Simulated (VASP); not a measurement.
# GaBiAs2 with PBEsol: from relaxation to properties, part 4 of 4

Aim: relax GaBiAs2, then compute properties on the relaxed cell. The cell is invented: it takes the structure of COD entry 9008845, GaAs (space group 216 there), with some of its atoms replaced by other elements, volume scaled by an estimate. It may not be a known or stable phase.

VASP 6.6.1, plane waves and PAW; the level of theory is named at each step.

So far. Step 5 (Density, ELF and potential (PBEsol)): In this run the pressure is -0.03 GPa, small enough to go on. Step 6 (Bands along the symmetry lines (PBEsol)): There is no gap at this level. The relaxed cell has a = 4.032, c = 24.328 Å (conventional setting).

### Step 7. Density of states (PBEsol)

Level of this step: PBEsol; plane waves and PAW (Bi_d, As, Ga_d); invented cell (VASP).

Here the states are counted by energy and projected on the atoms. The mesh is finer than in the run before.

INCAR

```
SYSTEM = GaBiAs2
PREC = Accurate
ENCUT = 400
EDIFF = 1E-06
NELM = 100
ISMEAR = -5
SIGMA = 0.05
LREAL = .FALSE.
ALGO = Normal
GGA = PS
NBANDS = 33
LORBIT = 11
LWAVE = .FALSE.
LCHARG = .FALSE.
KPAR = 2
NEDOS = 2001
```

POSCAR

```
GaBiAs2
1.0
    2.0161644464      1.1640336925      8.1093992282
   -2.0161644464      1.1640336925      8.1093992282
    0.0000000000     -2.3280662423      8.1093991959
Bi As Ga
1 2 1
Direct
    0.5019893683      0.5019893683      0.5019893683
    0.6388801681      0.6388801681      0.6388801680
    0.1069079208      0.1069079208      0.1069079209
    0.0022225428      0.0022225428      0.0022225427
```

KPOINTS

```
Automatic mesh
0
Gamma
10 10 10
0 0 0
```

PAW data sets: Bi_d, As and Ga_d (PBE family, release 64).

Launch:

```sh
$ mpirun -np 2 vasp_std
```

Output:

```text
[... set-up lines as in an earlier step ...]
 entering main loop
       N       E                     dE             d eps       ncg     rms          rms(c)
DAV:   1     0.297416636524E+03    0.29742E+03   -0.15499E+04  8248   0.116E+03
DAV:   2     0.178341944222E+02   -0.27958E+03   -0.26709E+03  7913   0.346E+02
DAV:   3    -0.170639952993E+02   -0.34898E+02   -0.34443E+02  9612   0.112E+02
DAV:   4    -0.183403301181E+02   -0.12763E+01   -0.12748E+01  8974   0.239E+01
DAV:   5    -0.183830546020E+02   -0.42724E-01   -0.42740E-01 10936   0.408E+00    0.397E+00
DAV:   6    -0.177681173401E+02    0.61494E+00   -0.15566E+00 10386   0.648E+00    0.216E+00
DAV:   7    -0.177233922906E+02    0.44725E-01   -0.32809E-01  9496   0.215E+00    0.102E+00
DAV:   8    -0.177157667158E+02    0.76256E-02   -0.40557E-02  9266   0.117E+00    0.358E-01
DAV:   9    -0.177153675043E+02    0.39921E-03   -0.55224E-03 10791   0.457E-01    0.937E-02
DAV:  10    -0.177154388535E+02   -0.71349E-04   -0.60551E-04  8817   0.138E-01    0.464E-02
DAV:  11    -0.177155067219E+02   -0.67868E-04   -0.12566E-04  9406   0.633E-02    0.157E-02
DAV:  12    -0.177155123734E+02   -0.56515E-05   -0.13239E-05  9927   0.250E-02    0.878E-03
DAV:  13    -0.177155078787E+02    0.44947E-05   -0.38918E-06  7604   0.116E-02    0.206E-03
DAV:  14    -0.177155089801E+02   -0.11014E-05   -0.52307E-07  6279   0.552E-03    0.602E-04
DAV:  15    -0.177155092657E+02   -0.28558E-06   -0.11951E-07  4479   0.217E-03
   1 F= -.17715509E+02 E0= -.17715509E+02  d E =0.000000E+00
 -----------------------------------------------------------------------------
|                                                                             |
|           W    W    AA    RRRRR   N    N  II  N    N   GGGG   !!!           |
|           W    W   A  A   R    R  NN   N  II  NN   N  G    G  !!!           |
|           W    W  A    A  R    R  N N  N  II  N N  N  G       !!!           |
|           W WW W  AAAAAA  RRRRR   N  N N  II  N  N N  G  GGG   !            |
|           WW  WW  A    A  R   R   N   NN  II  N   NN  G    G                |
|           W    W  A    A  R    R  N    N  II  N    N   GGGG   !!!           |
|                                                                             |
|     Tetrahedron method does not include variations of the Fermi             |
|     occupations, so forces and stress will be inaccurate. We suggest        |
|     using a different smearing scheme ISMEAR = 1 or 2 for metals in         |
|     relaxations.                                                            |
|                                                                             |
 -----------------------------------------------------------------------------
```

It took 13 min on 2 MPI ranks of AMD EPYC 7R43, shared host; peak memory 1.1 GiB; 27 min of CPU time.

Parts of OUTCAR (step 7):

```text
   k-points           NKPTS =    116   k-points in BZ     NKDIM =    116   number of bands    NBANDS=     33

   NELECT =      38.0000    total number of electrons

 E-fermi :   4.0561

 k-point     1 :       0.0000    0.0000    0.0000
  band No.  band energies     occupation
    ...
     15       2.2461      2.00000
     16       2.7841      2.00000
     17       2.7841      2.00000
     18       3.6311      2.00000
     19       3.6311      2.00000
     20       4.7265      0.00000
     21       5.4509      0.00000
     22       6.1260      0.00000
     23       6.1260      0.00000
     24       8.3941      0.00000
    ...

  Total       -0.0680054     -0.0680055      0.1417526      0.0000000      0.0000000      0.0000000
  in kB       -0.9541639     -0.9541643      1.9888881      0.0000000      0.0000001      0.0000000
  external PRESSURE =       0.0268533 kB  Pullay stress =       0.0000000 kB

 POSITION                                       TOTAL-FORCE (eV/Angst)
 -----------------------------------------------------------------------------------
      0.00000      0.00000     12.21250         0.000000     -0.000000     -0.015558
      0.00000      0.00000     15.54280         0.000000      0.000000      0.011833
      0.00000      0.00000      2.60088         0.000000      0.000000      0.005557
      0.00000      0.00000      0.05407         0.000000     -0.000000     -0.001832
 -----------------------------------------------------------------------------------
    total drift:                                0.000000     -0.000020      0.001375

  FREE ENERGIE OF THE ION-ELECTRON SYSTEM (eV)
  ---------------------------------------------------
  free  energy   TOTEN  =       -17.7155092657 eV

  energy  without entropy=      -17.7155092657  energy(sigma->0) =      -17.71550927

[... 6 parts as in an earlier step ...]

[... 10 further parts left out ...]
```

With tetrahedra the forces and stress of a metal are not exact derivatives of the energy.

This step gave:

```yaml
scf_cycles: 15
irreducible_k_points: 116
free_energy_toten: -17.72 eV
fermi_energy: 4.056 eV
pressure: 0.002685 GPa
dos_at_the_fermi_level: 0.5829 states/eV/cell
```

The density of states has structure finer than the step of the table below, so its rows give means over 0.5 eV, whole bins alone (the curve runs from -12.0 to 5.71 eV). Peaks (eV: height): total -10.60: 4.35, 1.89: 4.22, 2.74: 6.00, 4.95: 4.38; As p -4.03: 0.672, -2.80: 0.993, -0.70: 0.872, 2.74: 1.01; Bi p -4.03: 0.566, -2.80: 0.621, 1.99: 0.731, 2.74: 1.23; Ga p -1.95: 0.258, 4.14: 0.454, 4.95: 0.543, 5.68: 0.482; Ga s -10.60: 0.212, -6.60: 1.31, 1.89: 0.266, 2.74: 0.245.

States under -12.0 eV and over 5.7 eV are left out. Table of density of states by energy, zero at the Fermi level; means over each step; values in states/eV/cell:

```tsv
energy (eV)	total	As p	Bi p	Ga p	Ga s	As s	Bi s
-11.5	1.29	0.0130	0.00857	0.00689	0.103	0.448	0.253
-11.0	1.02	0.00899	0.00216	0.0170	0.106	0.463	0.0374
-10.5	2.23	0.0196	0.0200	0.0400	0.109	0.986	0.278
-10.0	1.67	0.0163	0.0203	0.0384	0.0144	0.745	0.306
-9.5	1.10	0.0143	0.0158	0.0141	0.00790	0.412	0.320
-9.0	1.09	0.0171	0.0158	0.0151	0.00744	0.387	0.329
-8.5	0.111	0.00169	0.00162	0.00175	1.7e-4	0.0404	0.0333
-8.0	0	0	0	0	0	0	0
-7.5	0	0	0	0	0	0	0
-7.0	0	0	0	0	0	0	0
-6.5	1.47	0.218	0.0300	0.0209	0.546	0.0509	0.00231
-6.0	0.768	0.114	0.0186	0.0155	0.252	0.0520	0.00441
-5.5	0.528	0.0802	0.0159	0.0122	0.153	0.0491	0.00601
-5.0	0.482	0.0753	0.0177	0.0121	0.121	0.0508	0.00851
-4.5	1.39	0.245	0.187	0.0341	0.108	0.0645	0.0188
-4.0	2.50	0.487	0.376	0.0984	0.0761	0.0560	0.0251
-3.5	2.57	0.573	0.332	0.162	0.0374	0.0319	0.0211
-3.0	2.98	0.715	0.411	0.188	0.0222	0.0256	0.0251
-2.5	3.05	0.778	0.416	0.215	0.0238	0.0240	0.0204
-2.0	2.37	0.674	0.238	0.236	0.0215	0.0196	0.00845
-1.5	1.61	0.489	0.137	0.145	0.0175	0.0210	0.0125
-1.0	2.20	0.672	0.146	0.137	0.0155	0.0446	0.0539
-0.5	1.80	0.574	0.125	0.0805	0.0130	0.0385	0.0598
0.0	0.615	0.147	0.0528	0.0285	0.0123	0.0210	0.0168
0.5	1.48	0.232	0.186	0.0838	0.0305	0.0602	0.0149
1.0	1.91	0.347	0.278	0.0738	0.0339	0.0747	0.0345
1.5	1.37	0.199	0.214	0.0521	0.0622	0.0584	0.0139
2.0	3.20	0.429	0.570	0.116	0.194	0.145	0.0264
2.5	3.20	0.495	0.657	0.114	0.145	0.0766	0.0115
3.0	3.03	0.543	0.595	0.0875	0.132	0.0530	0.0144
3.5	0.996	0.182	0.101	0.0371	0.0798	0.0149	0.00360
4.0	1.85	0.278	0.0685	0.186	0.107	0.0285	0.00403
4.5	2.23	0.281	0.0911	0.287	0.0621	0.0412	0.00560
5.0	3.12	0.350	0.142	0.378	0.0386	0.0450	0.00537
```

The finer mesh and the other smearing move the Fermi level by +0.03 eV from the 7×7×7 run, a small shift, which tests the Fermi level alone. Of the states within 0.3 eV of the Fermi level, the largest shares in the PAW spheres are As p 24 % and Bi p 9 %. The rest lies in smaller channels or between the spheres.

### Step 8. Starting orbitals for the hybrid

This step: PBE; plane waves and PAW (Bi_d, As, Ga_d); invented cell (VASP 6.6.1).

A hybrid converges badly from random orbitals, so a cheap semilocal run writes a WAVECAR on the same mesh first.

INCAR

```
SYSTEM = GaBiAs2
PREC = Accurate
ENCUT = 400
EDIFF = 1E-05
NELM = 100
ISMEAR = -1
SIGMA = 0.05
LREAL = .FALSE.
ALGO = Normal
GGA = PE
NBANDS = 25
LORBIT = 11
LWAVE = .TRUE.
LCHARG = .FALSE.
KPAR = 2
```

POSCAR is that of step 7.

KPOINTS

```
Automatic mesh
0
Gamma
4 4 4
0 0 0
```

Launch:

```sh
$ mpirun -np 2 vasp_std
```

Output:

```text
[banner, memory and clock lines left out]
running    2 mpi-ranks, on    1 nodes
 distrk:  each k-point on    1 cores,    2 groups
 distr:  one band on    1 cores,    1 groups

 POSCAR found type information on POSCAR BiAsGa
 POSCAR found :  3 types and       4 ions
 LDA part: xc-table for (Slater+PW92), standard interpolation
 POSCAR, INCAR and KPOINTS ok, starting setup
 FFT: planning ... GRIDC
 FFT: planning ... GRID_SOFT
 FFT: planning ... GRID
 WAVECAR not read
 entering main loop
       N       E                     dE             d eps       ncg     rms          rms(c)
DAV:   1     0.277958008725E+03    0.27796E+03   -0.16513E+04   651   0.156E+03
DAV:   2     0.122718651259E+02   -0.26569E+03   -0.26135E+03   698   0.381E+02
DAV:   3    -0.158045830846E+02   -0.28076E+02   -0.27729E+02   856   0.128E+02
DAV:   4    -0.166586599730E+02   -0.85408E+00   -0.85222E+00   780   0.251E+01
DAV:   5    -0.166856690358E+02   -0.27009E-01   -0.27000E-01   940   0.404E+00    0.405E+00
DAV:   6    -0.160484208746E+02    0.63725E+00   -0.20382E+00   810   0.795E+00    0.214E+00
DAV:   7    -0.160283684430E+02    0.20052E-01   -0.39247E-01   828   0.279E+00    0.114E+00
DAV:   8    -0.160240108396E+02    0.43576E-02   -0.43222E-02   766   0.156E+00    0.387E-01
DAV:   9    -0.160242926922E+02   -0.28185E-03   -0.83348E-03   820   0.645E-01    0.114E-01
DAV:  10    -0.160244647314E+02   -0.17204E-03   -0.95987E-04   757   0.223E-01    0.555E-02
DAV:  11    -0.160246886120E+02   -0.22388E-03   -0.31681E-04   738   0.104E-01    0.156E-02
DAV:  12    -0.160247017376E+02   -0.13126E-04   -0.41448E-05   684   0.430E-02    0.111E-02
DAV:  13    -0.160247072105E+02   -0.54728E-05   -0.12420E-05   623   0.195E-02
   1 F= -.16024707E+02 E0= -.16021669E+02  d E =-.607572E-02
 writing wavefunctions
```

The job ended after 63 s (2 MPI ranks; peak memory 0.74 GiB; 2.1 min of CPU time).

OUTCAR, selected parts (step 8):

```text
   k-points           NKPTS =     13   k-points in BZ     NKDIM =     13   number of bands    NBANDS=     25

   NELECT =      38.0000    total number of electrons

 E-fermi :   4.0425

 k-point     1 :       0.0000    0.0000    0.0000
  band No.  band energies     occupation
    ...
     15       2.4128      2.00000
     16       2.9591      2.00000
     17       2.9591      2.00000
     18       3.7569      1.99341
     19       3.7569      1.99341
     20       4.9239      0.00000
     21       5.6214      0.00000
     22       6.3216      0.00000
     23       6.3216      0.00000
     24       8.5436      0.00000
    ...

  Total        2.5025834      2.5025844      0.7845130     -0.0000000      0.0000001      0.0000000
  in kB       35.1129929     35.1130065     11.0072657     -0.0000000      0.0000008      0.0000000
  external PRESSURE =      27.0777550 kB  Pullay stress =       0.0000000 kB

 POSITION                                       TOTAL-FORCE (eV/Angst)
 -----------------------------------------------------------------------------------
      0.00000      0.00000     12.21250         0.000000      0.000000      0.040747
      0.00000      0.00000     15.54280         0.000000     -0.000000     -0.104655
      0.00000      0.00000      2.60088         0.000000     -0.000000     -0.006917
      0.00000      0.00000      0.05407         0.000000      0.000000      0.070826
 -----------------------------------------------------------------------------------
    total drift:                                0.000000     -0.000020      0.001552

  FREE ENERGIE OF THE ION-ELECTRON SYSTEM (eV)
  ---------------------------------------------------
  free  energy   TOTEN  =       -16.0247072105 eV

  energy  without entropy=      -16.0186314924  energy(sigma->0) =      -16.02166935

[... 6 parts as in an earlier step ...]

[... 10 further parts left out ...]
```

At this level the cell is under a pressure of 2.7 GPa, so at these settings it is away from equilibrium.

This step gave:

```
SCF cycles              : 13
bands                   : 25
irreducible k-points    : 13
free energy (TOTEN)     : -16.02 eV
energy at zero smearing : -16.02 eV
Fermi energy            : 4.043 eV
pressure                : 2.708 GPa
```

Force by atom:

```tsv
atom	x (eV/Å)	y (eV/Å)	z (eV/Å)	size
Bi1	0.000	0.000	0.041	0.041
As2	0.000	0.000	-0.105	0.105
As3	0.000	0.000	-0.007	0.007
Ga4	0.000	0.000	0.071	0.071
```

### Step 9. Band structure (HSE06)

This step: HSE06; plane waves and PAW (Bi_d, As, Ga_d); invented cell (VASP 6.6.1).

HSE06 mixes in a quarter of exact exchange at short range, at far higher cost; in semiconductors this cures much of the gap error, while metals seldom gain.

INCAR

```
SYSTEM = GaBiAs2
PREC = Accurate
ENCUT = 400
EDIFF = 1E-06
NELM = 100
ISMEAR = -1
SIGMA = 0.05
LREAL = .FALSE.
ALGO = Normal
LHFCALC = .TRUE.
AEXX = 0.25
GGA = PE
HFSCREEN = 0.2
LASPH = .TRUE.
NBANDS = 25
PRECFOCK = Fast
LORBIT = 11
LWAVE = .FALSE.
LCHARG = .FALSE.
KPAR = 2
```

POSCAR is that of step 8.

KPOINTS is that of step 8.

KPOINTS_OPT

```
Line mode
6
Line-mode
Reciprocal
  0.00000000   0.00000000   0.00000000 GAMMA
  0.50000000   0.00000000   0.00000000 L

  0.50000000   0.00000000   0.00000000 L
  0.50000000   0.18040273  -0.18040273 B1

  0.81959727   0.50000000   0.18040273 B
  0.50000000   0.50000000   0.50000000 Z

  0.50000000   0.50000000   0.50000000 Z
  0.00000000   0.00000000   0.00000000 GAMMA

  0.00000000   0.00000000   0.00000000 GAMMA
  0.34020136   0.00000000  -0.34020136 X

  0.65979864   0.34020136   0.00000000 Q
  0.50000000   0.50000000   0.00000000 F

  0.50000000   0.50000000   0.00000000 F
  0.65979864   0.65979864   0.18040273 P1

  0.65979864   0.65979864   0.18040273 P1
  0.50000000   0.50000000   0.50000000 Z

  0.50000000   0.00000000   0.00000000 L
  0.81959727   0.34020136   0.34020136 P
```

The run starts from files that an earlier step left in the folder.

Launch:

```sh
$ mpirun -np 2 vasp_std
```

Output:

```text
[banner, memory and clock lines left out]
running    2 mpi-ranks, on    1 nodes
[...]
LDA part: xc-table for (Slater+PW92), standard interpolation
 found WAVECAR, reading the header
 POSCAR, INCAR and KPOINTS ok, starting setup
[...]
reading WAVECAR
 the WAVECAR file was read successfully
 initial charge from wavefunction
 entering main loop
       N       E                     dE             d eps       ncg     rms          rms(c)
DAV:   1    -0.192219305020E+02   -0.19222E+02   -0.14052E+00   878   0.150E+01    0.257E+00
DAV:   2    -0.192304231788E+02   -0.84927E-02   -0.11919E-01   803   0.303E+00    0.185E+00
```

The job ended after 16 min (2 MPI ranks).

The run was cut off at its time limit.

More ranks or a longer limit would be the way on.

### Step 10. Outcome

| Property | Result |
| --- | --- |
| relaxed volume | 28.55 Å³/atom |
| relaxed conventional cell a, b, c | 4.032, 4.032, 24.328 Å; angles 90.0, 90.0, 120.0° |
| space group after relaxing, within 0.02 Å | R3m (No. 160) |
| band gap | none, a metal |
| DOS at the Fermi level | 0.583 states/eV/cell |

With PBEsol, GaBiAs2 relaxes to 28.55 Å³/atom in space group R3m (held by the symmetry of the run) and comes out as a metal. Not obtained: band structure (HSE06), because the run hit its time limit. Bands along the symmetry lines (PBEsol): Of the bands kept, 2 cross the Fermi level on this path. Spin-orbit coupling is left out, and with elements this heavy it would split and shift bands near the Fermi level. The k-sampling is coarse for a metal, so the Fermi level, pressures and the shape of the cell carry errors. No search among competing phases was made. All values are for a static lattice at zero temperature.

[Lines on the potential files, build, host, timing and source positions are cut from VASP's logs without a mark.]

[Logs are printed without paths, hosts, clocks, repeated set-up lines and the standing remarks that a program may print on its own settings, such as how far it seeks lower states.]

[Hosts, paths, dates, database ids (printed as entryN), source tags and the programs' standing remarks are cut or masked in the printed files.]

[A measured line is paired with the nearest computed mode of its activity, which favours agreement.]

[In band tables of VASP the shares of atoms and orbitals are scaled to a sum of 1 inside the atoms' spheres.]
